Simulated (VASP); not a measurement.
Set up this calculation in VASP 6.6.1, as the native input.

```
Task                   : relaxation of cell and atoms
Functional             : LDA
Potentials or basis    : VASP PAW LDA potentials, release 64 (Si)
Cutoff                 : 600 eV
k mesh                 : 7 × 7 × 7
Occupations            : fermi-dirac, width 0.05 eV
Spin                   : no spin polarisation
Dipole correction      : no
Further INCAR settings : ALGO = Normal; EDIFF = 1e-06; IBRION = 2; EDIFFG = -0.03; NSW = 80; ISIF = 8
```

The structure of Si lies in POSCAR:

```
Si
1.0
    3.8375530000      0.0000000000      0.0000000000
    1.9187765000      3.3234183864      0.0000000000
    1.9187765000      1.1078061288      3.1333489036
Si
2
Direct
    0.7500000000      0.7500000000      0.7500000000
    0.5000000000      0.5000000000      0.5000000000
```

These files were run (other wordings do the same):

INCAR

```
PREC = Accurate
ENCUT = 600
EDIFF = 1E-6
ISMEAR = -1
SIGMA = 0.05
LREAL = False
LASPH = True
NELM = 100
ALGO = Normal
ISIF = 8
LWAVE = False
LCHARG = False
GGA = CA
IBRION = 2
NSW = 80
EDIFFG = -0.03
```

KPOINTS

```
regular mesh
0
Gamma
  7 7 7
```

Potentials or basis: VASP PAW LDA potentials, release 64 (Si).

Run with:

```sh
$ cat potpaw_LDA.64/Si/POTCAR > POTCAR
$ mpirun -np 1 vasp_std > vasp.out
```

Results of the run:

```yaml
Relaxed_volume: 19.72 Å³/atom
Relaxed_cell: a = 3.821 Å, b = 3.821 Å, c = 3.821 Å, α = 60.00°, β = 60.00°, γ = 60.00°
Space_group_after_relaxing_to_0.05_Å: Fd-3m (No. 227)
Energy_gained_by_relaxing: 1.0 meV/atom
Ionic_steps: 3
Pressure_after_relaxing: 0.0 GPa
Band_gap_on_the_k_mesh: 0.44 eV, indirect (least direct gap 2.53 eV)
```

Caveat: an odd mesh through Γ misses points on the zone boundary, where band edges often lie.

Run time: 11 s on 1 thread of AMD EPYC 7R13 Processor (Zen 3), on a shared host, peak memory 0.11 GiB.
